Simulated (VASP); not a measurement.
# MnSe (F-43m) in VASP: further runs

MnSe is run at these levels: r2SCAN+D3(BJ)+U; tasks: single point.

Program: VASP 6.6.1. These are calculated values, not measurements. Logs are shortened: lines on timing, memory, paths and dates and some standing lists are left out, and cuts for length are marked.

## Step 1: The cell of the first run

It takes space group F-43m (No. 216, cubic). Conventional cell: a = 5.820 Å, b = 5.820 Å, c = 5.820 Å, α = 90.00°, β = 90.00°, γ = 90.00°. Within 3.3 Å of Mn (site symmetry -43m) lie 4 Se at 2.52 Å. Within 3.3 Å of Se (site symmetry -43m) lie 4 Mn at 2.52 Å.

## Step 2: Single point, r2SCAN+D3(BJ)+U, collinear spin, ferromagnetic start

Input file POSCAR:

```
MnSe
1.0
    0.0000000000      2.9100000000      2.9100000000
    2.9100000000      0.0000000000      2.9100000000
    2.9100000000      2.9100000000      0.0000000000
Mn Se
1 1
Direct
    0.0000000000      0.0000000000      0.0000000000
    0.2500000000      0.2500000000      0.2500000000
```

Input file INCAR.step1:

```
SYSTEM = MnSe
PREC = Accurate
ENCUT = 520
ISMEAR = -1
SIGMA = 0.1
LREAL = .False.
LASPH = .True.
NELM = 150
ISPIN = 2
MAGMOM = 4 0
LMAXMIX = 4
LDAU = .True.
LDAUTYPE = 2
LDAUL = 2 -1
LDAUU = 2 0
LDAUJ = 0 0
NBANDS = 20
GGA = PE
ALGO = Normal
EDIFF = 1E-4
LWAVE = .True.
LCHARG = .False.
```

Input file INCAR.step2:

```
SYSTEM = MnSe
PREC = Accurate
ENCUT = 520
EDIFF = 1E-7
ISMEAR = -1
SIGMA = 0.1
LREAL = .False.
LASPH = .True.
NELM = 150
ALGO = Normal
ISIF = 2
LWAVE = .False.
LCHARG = .True.
ISPIN = 2
MAGMOM = 4 0
LORBIT = 11
LMAXMIX = 4
LDAU = .True.
LDAUTYPE = 2
LDAUL = 2 -1
LDAUU = 2 0
LDAUJ = 0 0
LDAUPRINT = 1
METAGGA = R2SCAN
LMIXTAU = .True.
IVDW = 12
VDW_S6 = 1.0
VDW_S8 = 0.78981345
VDW_A1 = 0.49484001
VDW_A2 = 5.73083694
LELF = .True.
LVHAR = .True.
NBANDS = 20
ISTART = 1
```

Input file KPOINTS:

```
regular mesh
0
Gamma
  10 10 10
  0 0 0
```

Potentials or basis: VASP PAW PBE potentials, release 64 (Mn_pv, Se).

Command:

```bash
> cat potpaw_PBE.64/Mn_pv/POTCAR potpaw_PBE.64/Se/POTCAR > POTCAR
> cp INCAR.step1 INCAR
> mpirun -np 1 vasp_std > vasp.out
> cp INCAR.step2 INCAR
> mpirun -np 1 vasp_std > vasp.out
```

OUTCAR:

```text
SYSTEM = MnSe
   PREC = Accurate
   ENCUT = 520
   EDIFF = 1E-7
   ISMEAR = -1
   LREAL = .False.
   LASPH = .True.
   NELM = 150
   ISIF = 2
   ISPIN = 2
   LORBIT = 11
   METAGGA = R2SCAN
   IVDW = 12
   ISTART = 1
 IVDW          = 12

 ion  position               nearest neighbor table
   1  0.000  0.000  0.000-   2 2.52   2 2.52   2 2.52   2 2.52
   2  0.250  0.250  0.250-   1 2.52   1 2.52   1 2.52   1 2.52

  LATTYP: Found a face centered cubic cell.
 ALAT       =     5.8200000000

  Lattice vectors:

 A1 = (   0.0000000000,   2.9100000000,   2.9100000000)
 A2 = (   2.9100000000,   0.0000000000,   2.9100000000)
 A3 = (   2.9100000000,   2.9100000000,   0.0000000000)

Analysis of symmetry for initial positions (statically):
=====================================================================
 Subroutine PRICEL returns:
 Original cell was already a primitive cell.

 Routine SETGRP: Setting up the symmetry group for a
 face centered cubic supercell.

 Subroutine GETGRP returns: Found 24 space group operations
 (whereof 24 operations were pure point group operations)
 out of a pool of 48 trial point group operations.

The static configuration has the point symmetry T_d .

Analysis of symmetry for dynamics (positions and initial velocities):
=====================================================================
 Subroutine PRICEL returns:
 Original cell was already a primitive cell.

 Routine SETGRP: Setting up the symmetry group for a
 face centered cubic supercell.

 Subroutine GETGRP returns: Found 24 space group operations
 (whereof 24 operations were pure point group operations)
 out of a pool of 48 trial point group operations.

The dynamic configuration has the point symmetry T_d .

Analysis of structural, dynamic, and magnetic symmetry:
=====================================================================
 Subroutine PRICEL returns:
 Original cell was already a primitive cell.

 Routine SETGRP: Setting up the symmetry group for a
 face centered cubic supercell.

 Subroutine GETGRP returns: Found 24 space group operations
 (whereof 24 operations were pure point group operations)
 out of a pool of 48 trial point group operations.

The overall configuration has the point symmetry T_d .

 Subroutine INISYM returns: Found 24 space group operations
 (whereof 24 operations are pure point group operations),
 and found     1 'primitive' translations

----------------------------------------------------------------------------------------

                                     Primitive cell

  volume of cell :      49.2843

  direct lattice vectors                    reciprocal lattice vectors
     0.000000000  2.910000000  2.910000000    -0.171821306  0.171821306  0.171821306
     2.910000000  0.000000000  2.910000000     0.171821306 -0.171821306  0.171821306
     2.910000000  2.910000000  0.000000000     0.171821306  0.171821306 -0.171821306

  length of vectors
     4.115361467  4.115361467  4.115361467     0.297603232  0.297603232  0.297603232

  position of ions in fractional coordinates (direct lattice)
     0.000000000  0.000000000  0.000000000
     0.250000000  0.250000000  0.250000000

  ion indices of the primitive-cell ions
   primitive index   ion index
                 1           1
                 2           2

----------------------------------------------------------------------------------------

 KPOINTS: regular mesh

Automatic generation of k-mesh.
 Grid dimensions read from file:
 generate k-points for:   10   10   10

 Generating k-lattice:

  Cartesian coordinates                     Fractional coordinates (reciprocal lattice)
    -0.017182131  0.017182131  0.017182131     0.100000000  0.000000000  0.000000000
     0.017182131 -0.017182131  0.017182131     0.000000000  0.100000000  0.000000000
     0.017182131  0.017182131 -0.017182131     0.000000000  0.000000000  0.100000000

  Length of vectors
     0.029760323  0.029760323  0.029760323

  Shift w.r.t. Gamma in fractional coordinates (k-lattice)
     0.000000000  0.000000000  0.000000000

 Subroutine IBZKPT returns following result:
 ===========================================

 Found     47 irreducible k-points:

 Following reciprocal coordinates:
            Coordinates               Weight
  0.000000  0.000000  0.000000      1.000000
  0.100000  0.000000  0.000000      8.000000
  0.200000  0.000000  0.000000      8.000000
  0.300000  0.000000  0.000000      8.000000
  0.400000  0.000000  0.000000      8.000000
  0.500000  0.000000  0.000000      4.000000
[... 16 lines left out ...]
  0.300000  0.300000  0.000000      6.000000
  0.400000  0.300000  0.000000     24.000000
 [... further k-points ...]
   k-points           NKPTS =     47   k-points in BZ     NKDIM =     47   number of bands    NBANDS=     20
   number of dos      NEDOS =    301   number of ions     NIONS =      2
   total plane-waves  NPLWV =  32768
   dimension x,y,z NGX =    32 NGY =   32 NGZ =   32
   dimension x,y,z NGXF=    64 NGYF=   64 NGZF=   64
   ions per type =               1   1
   NGX,Y,Z   is equivalent  to a cutoff of  12.93, 12.93, 12.93 a.u.
   NGXF,Y,Z  is equivalent  to a cutoff of  25.85, 25.85, 25.85 a.u.
 SYSTEM =  MnSe
   PREC   = accura    normal or accurate (medium, high low for compatibility)
   ISTART =      1    job   : 0-new  1-cont  2-samecut
   ICHARG =      0    charge: 1-file 2-atom 10-const
   ISPIN  =      2    spin polarized calculation?
   LNONCOLLINEAR =      F non collinear calculations
   LSORBIT =      F    spin-orbit coupling
   LASPH  =      T    aspherical Exc in radial PAW
   ENCUT  =  520.0 eV  38.22 Ry    6.18 a.u.   7.65  7.65  7.65*2*pi/ulx,y,z
   NELM   =    150;   NELMIN=  2; NELMDL=  0     # of ELM steps
   EDIFF  = 0.1E-06   stopping-criterion for ELM
   LREAL  =      F    real-space projection
   EDIFFG = 0.1E-05   stopping-criterion for IOM
   NSW    =      0    number of steps for IOM
   IBRION =     -1    ionic relax: 0-MD 1-quasi-New 2-CG
   NFREE  =      0    steps in history (QN), initial steepest desc. (CG)
   ISIF   =      2    stress and relaxation
   ISYM   =      2    0-nonsym 1-usesym 2-fastsym
   POTIM  = 0.5000    time-step for ionic-motion
   TEBEG  =    0.0;   TEEND  =   0.0 temperature during run
   PSTRESS=    0.0 pullay stress
   NELECT =      19.0000    total number of electrons
   NUPDOWN=      -1.0000    fix difference up-down
   EMIN   =  10.00;   EMAX   =-10.00  energy-range for DOS
   EFERMI =   0.00;   METHOD = LEGACY
   ISMEAR =    -1;   SIGMA  =   0.10  broadening in eV -4-tet -1-fermi 0-gaus
   EFERMI_NEDOS =   21; number of points for ismear=-14 and -15
   IALGO  =     38    algorithm
   IMIX   =      4    mixing-type and parameters
     AMIX     =   0.40;   BMIX     =  1.00
     AMIX_MAG =   1.60;   BMIX_MAG =  1.00
  volume/ion in A,a.u.               =      24.64       166.29
  Fermi-wavevector in a.u.,A,eV,Ry     =   1.191488  2.251586 19.315428  1.419644
  Thomas-Fermi vector in A             =   2.327549
   LORBIT       =     11    0 simple, 1 ext, 2 COOP (PROOUT), +10 PAW based schemes
 LDA+U is selected, type is set to LDAUTYPE =  2
   angular momentum for each species LDAUL =     2   -1
   U (eV)           for each species LDAUU =   2.0  0.0
   J (eV)           for each species LDAUJ =   0.0  0.0
   METAGGA = R2SCAN    functional components
   LHFCALC =     F    Hartree Fock is set to
   AEXX    =    0.0000 exact exchange contribution
   IVDW    =    12    specifies the selected vdW correction
   LEPSILON=     F    determine dielectric tensor
   LRPA    =     F    only Hartree local field effects (RPA)
 spin polarized calculation
  energy-cutoff  :      520.00
  volume of cell :       49.28
 maximum number of plane-waves:      1363
   NGX = 15   NGY = 15   NGZ = 15

atom =   1  type =  1  l = 2

 onsite density matrix

spin component  1

  0.9361  0.0000 -0.0000 -0.0000  0.0000
  0.0000  0.9361  0.0000  0.0000 -0.0000
 -0.0000  0.0000  0.9309  0.0000 -0.0000
 -0.0000  0.0000  0.0000  0.9361  0.0000
  0.0000 -0.0000 -0.0000  0.0000  0.9309

spin component  2

  0.0605 -0.0000  0.0000  0.0000 -0.0000
 -0.0000  0.0605  0.0000 -0.0000  0.0000
  0.0000  0.0000  0.0160  0.0000  0.0000
  0.0000 -0.0000  0.0000  0.0605  0.0000
 -0.0000  0.0000  0.0000  0.0000  0.0160

 occupancies and eigenvectors

  o =  0.0160  v =  0.0000  0.0000  0.0000  0.0000  0.0000  0.0000 -0.0000  0.2243  0.0000 -0.9745      0.0000  0.0000  0.0000  0.0000  0.0000  0.0000  0.0000  0.0000  0.0000  0.0000
  o =  0.0160  v =  0.0000  0.0000  0.0000  0.0000  0.0000  0.0000  0.0000 -0.9745 -0.0000 -0.2243      0.0000  0.0000  0.0000  0.0000  0.0000  0.0000  0.0000  0.0000  0.0000  0.0000
  o =  0.0605  v =  0.0000  0.0000  0.0000  0.0000  0.0000  0.0000  0.9997  0.0000  0.0242 -0.0000      0.0000  0.0000  0.0000  0.0000  0.0000  0.0000  0.0000  0.0000  0.0000  0.0000
  o =  0.0605  v =  0.0000  0.0000  0.0000  0.0000  0.0000  1.0000  0.0000  0.0000  0.0000  0.0000      0.0000  0.0000  0.0000  0.0000  0.0000  0.0000  0.0000  0.0000  0.0000  0.0000
  o =  0.0605  v =  0.0000  0.0000  0.0000  0.0000  0.0000  0.0000 -0.0242 -0.0000  0.9997  0.0000      0.0000  0.0000  0.0000  0.0000  0.0000  0.0000  0.0000  0.0000  0.0000  0.0000
  o =  0.9309  v =  0.0000 -0.0000 -0.9501 -0.0000  0.3118  0.0000  0.0000  0.0000  0.0000  0.0000      0.0000  0.0000  0.0000  0.0000  0.0000  0.0000  0.0000  0.0000  0.0000  0.0000
  o =  0.9309  v =  0.0000 -0.0000  0.3118  0.0000  0.9501  0.0000  0.0000  0.0000  0.0000  0.0000      0.0000  0.0000  0.0000  0.0000  0.0000  0.0000  0.0000  0.0000  0.0000  0.0000
  o =  0.9361  v =  1.0000  0.0000  0.0000  0.0000  0.0000  0.0000  0.0000  0.0000  0.0000  0.0000      0.0000  0.0000  0.0000  0.0000  0.0000  0.0000  0.0000  0.0000  0.0000  0.0000
  o =  0.9361  v =  0.0000 -1.0000  0.0000 -0.0074 -0.0000  0.0000  0.0000  0.0000  0.0000  0.0000      0.0000  0.0000  0.0000  0.0000  0.0000  0.0000  0.0000  0.0000  0.0000  0.0000
  o =  0.9361  v =  0.0000  0.0074  0.0000 -1.0000  0.0000  0.0000  0.0000  0.0000  0.0000  0.0000      0.0000  0.0000  0.0000  0.0000  0.0000  0.0000  0.0000  0.0000  0.0000  0.0000

 number of electron      19.0000012 magnetization       4.9998756

 Free energy of the ion-electron system (eV)
  ---------------------------------------------------
  ext. energy  EPLUGINS =         0.00000000
  ---------------------------------------------------
  free energy    TOTEN  =       -30.30667539 eV

  energy without entropy =      -30.30657049  energy(sigma->0) =      -30.30662294

 E-fermi :   4.0562     XC(G=0):  -9.6323

 val. band max:        3.5245963670   @ k =   0.0000   0.0000   0.0000
 cond. band min:       4.6617669920   @ k =   0.5000   0.5000   0.0000
 fundamental gap:      1.1371706251
 Fermi energy:         4.0561814061

 spin component 1

 k-point     1 :       0.0000    0.0000    0.0000
  band No.  band energies     occupation
      1     -49.6615      1.00000
      2     -49.6615      1.00000
      3     -49.6614      1.00000
      4     -10.6986      1.00000
      5      -2.0631      1.00000
      6      -2.0631      1.00000
[... 12 lines left out ...]
     19      14.5957      0.00000
[... 513 lines left out ...]
      4     -10.0486      1.00000
      5      -2.3856      1.00000
      6      -1.6224      1.00000
[... 12 lines left out ...]
     19      17.9951      0.00000
     20      19.0181      0.00000

 [... further k-points ...]

 spin component 2

 k-point     1 :       0.0000    0.0000    0.0000
  band No.  band energies     occupation
      1     -43.3591      1.00000
      2     -43.3591      1.00000
      3     -43.3590      1.00000
      4     -10.5027      1.00000
      5       0.9217      1.00000
      6       0.9217      1.00000
[... 12 lines left out ...]
     19      16.0258      0.00000
[... 513 lines left out ...]
      4      -9.8576      1.00000
      5      -0.9424      1.00000
      6       0.5121      1.00000
[... 12 lines left out ...]
     19      19.1402      0.00000
     20      20.0094      0.00000

 [... further k-points ...]

------------------------ aborting loop because EDIFF is reached ----------------------------------------

 Edisp (eV)   -0.32791

 E8    (eV) :    -0.1114

  FORCE on cell =-STRESS in cart. coord.  units (eV):
  Direction    XX          YY          ZZ          XY          YZ          ZX
  --------------------------------------------------------------------------------------
  -------------------------------------------------------------------------------------
  Total       1.12962     1.12962     1.12962    -0.00000     0.00000    -0.00000
  in kB      36.72252    36.72252    36.72252    -0.00000     0.00000    -0.00000
  external pressure =       36.72 kB  Pullay stress =        0.00 kB

 VOLUME and BASIS-vectors are now :
 -----------------------------------------------------------------------------
  energy-cutoff  :      520.00
  volume of cell :       49.28
      direct lattice vectors                 reciprocal lattice vectors
     0.000000000  2.910000000  2.910000000    -0.171821306  0.171821306  0.171821306
     2.910000000  0.000000000  2.910000000     0.171821306 -0.171821306  0.171821306
     2.910000000  2.910000000  0.000000000     0.171821306  0.171821306 -0.171821306

 POSITION                                       TOTAL-FORCE (eV/Angst)
 -----------------------------------------------------------------------------------
      0.00000      0.00000      0.00000         0.000000      0.000000      0.000000
      1.45500      1.45500      1.45500        -0.000000     -0.000000     -0.000000
 -----------------------------------------------------------------------------------
    total drift:                                0.000017      0.000017      0.000017

  FREE ENERGIE OF THE ION-ELECTRON SYSTEM (eV)
  ---------------------------------------------------
  free  energy   TOTEN  =       -30.6345874351 eV

  energy  without entropy=      -30.6344825347  energy(sigma->0) =      -30.63453498

 total charge

# of ion       s       p       d       tot
------------------------------------------
    1        0.280   6.209   4.867  11.356
    2        1.426   2.560   0.025   4.011
--------------------------------------------------
tot          1.706   8.769   4.892  15.367

 magnetization (x)

# of ion       s       p       d       tot
------------------------------------------
    1        0.053   0.063   4.448   4.564
    2        0.010   0.012   0.017   0.039
--------------------------------------------------
tot          0.063   0.075   4.465   4.603
```

Wall time 6.3 min (1 thread of Oxide Virtual Turin-like, shared host); peak memory 0.24 GiB.

What came out:

```yaml
Free_energy: -30.6346 eV
Pressure: 3.7 GPa
Band_gap_on_the_k_mesh: 1.14 eV, indirect (least direct gap 1.19 eV)
Net_moment: 5.00 μB per cell
Site_moments: Mn +4.56; Se +0.04 μB
Valence_electrons_inside_the_program's_atomic_spheres: Mn 11.36; Se 4.01
Dispersion_energy_per_atom: -0.164 eV
```

Eigenvalues of the final occupation matrices:
| site | spin | trace | eigenvalues |
| --- | --- | --- | --- |
| site 1 d | 1 | 4.67 | 0.93 0.93 0.94 0.94 0.94 |
| site 1 d | 2 | 0.21 | 0.02 0.02 0.06 0.06 0.06 |

Caveat: three body term missing; the PAW data sets were made with another functional, which shifts forces and pressure a little; a cell with one magnetic atom can't hold antiferromagnetic order, which such compounds often take. A k mesh can miss the band edges.

(Part 1 of 2 ends here.)
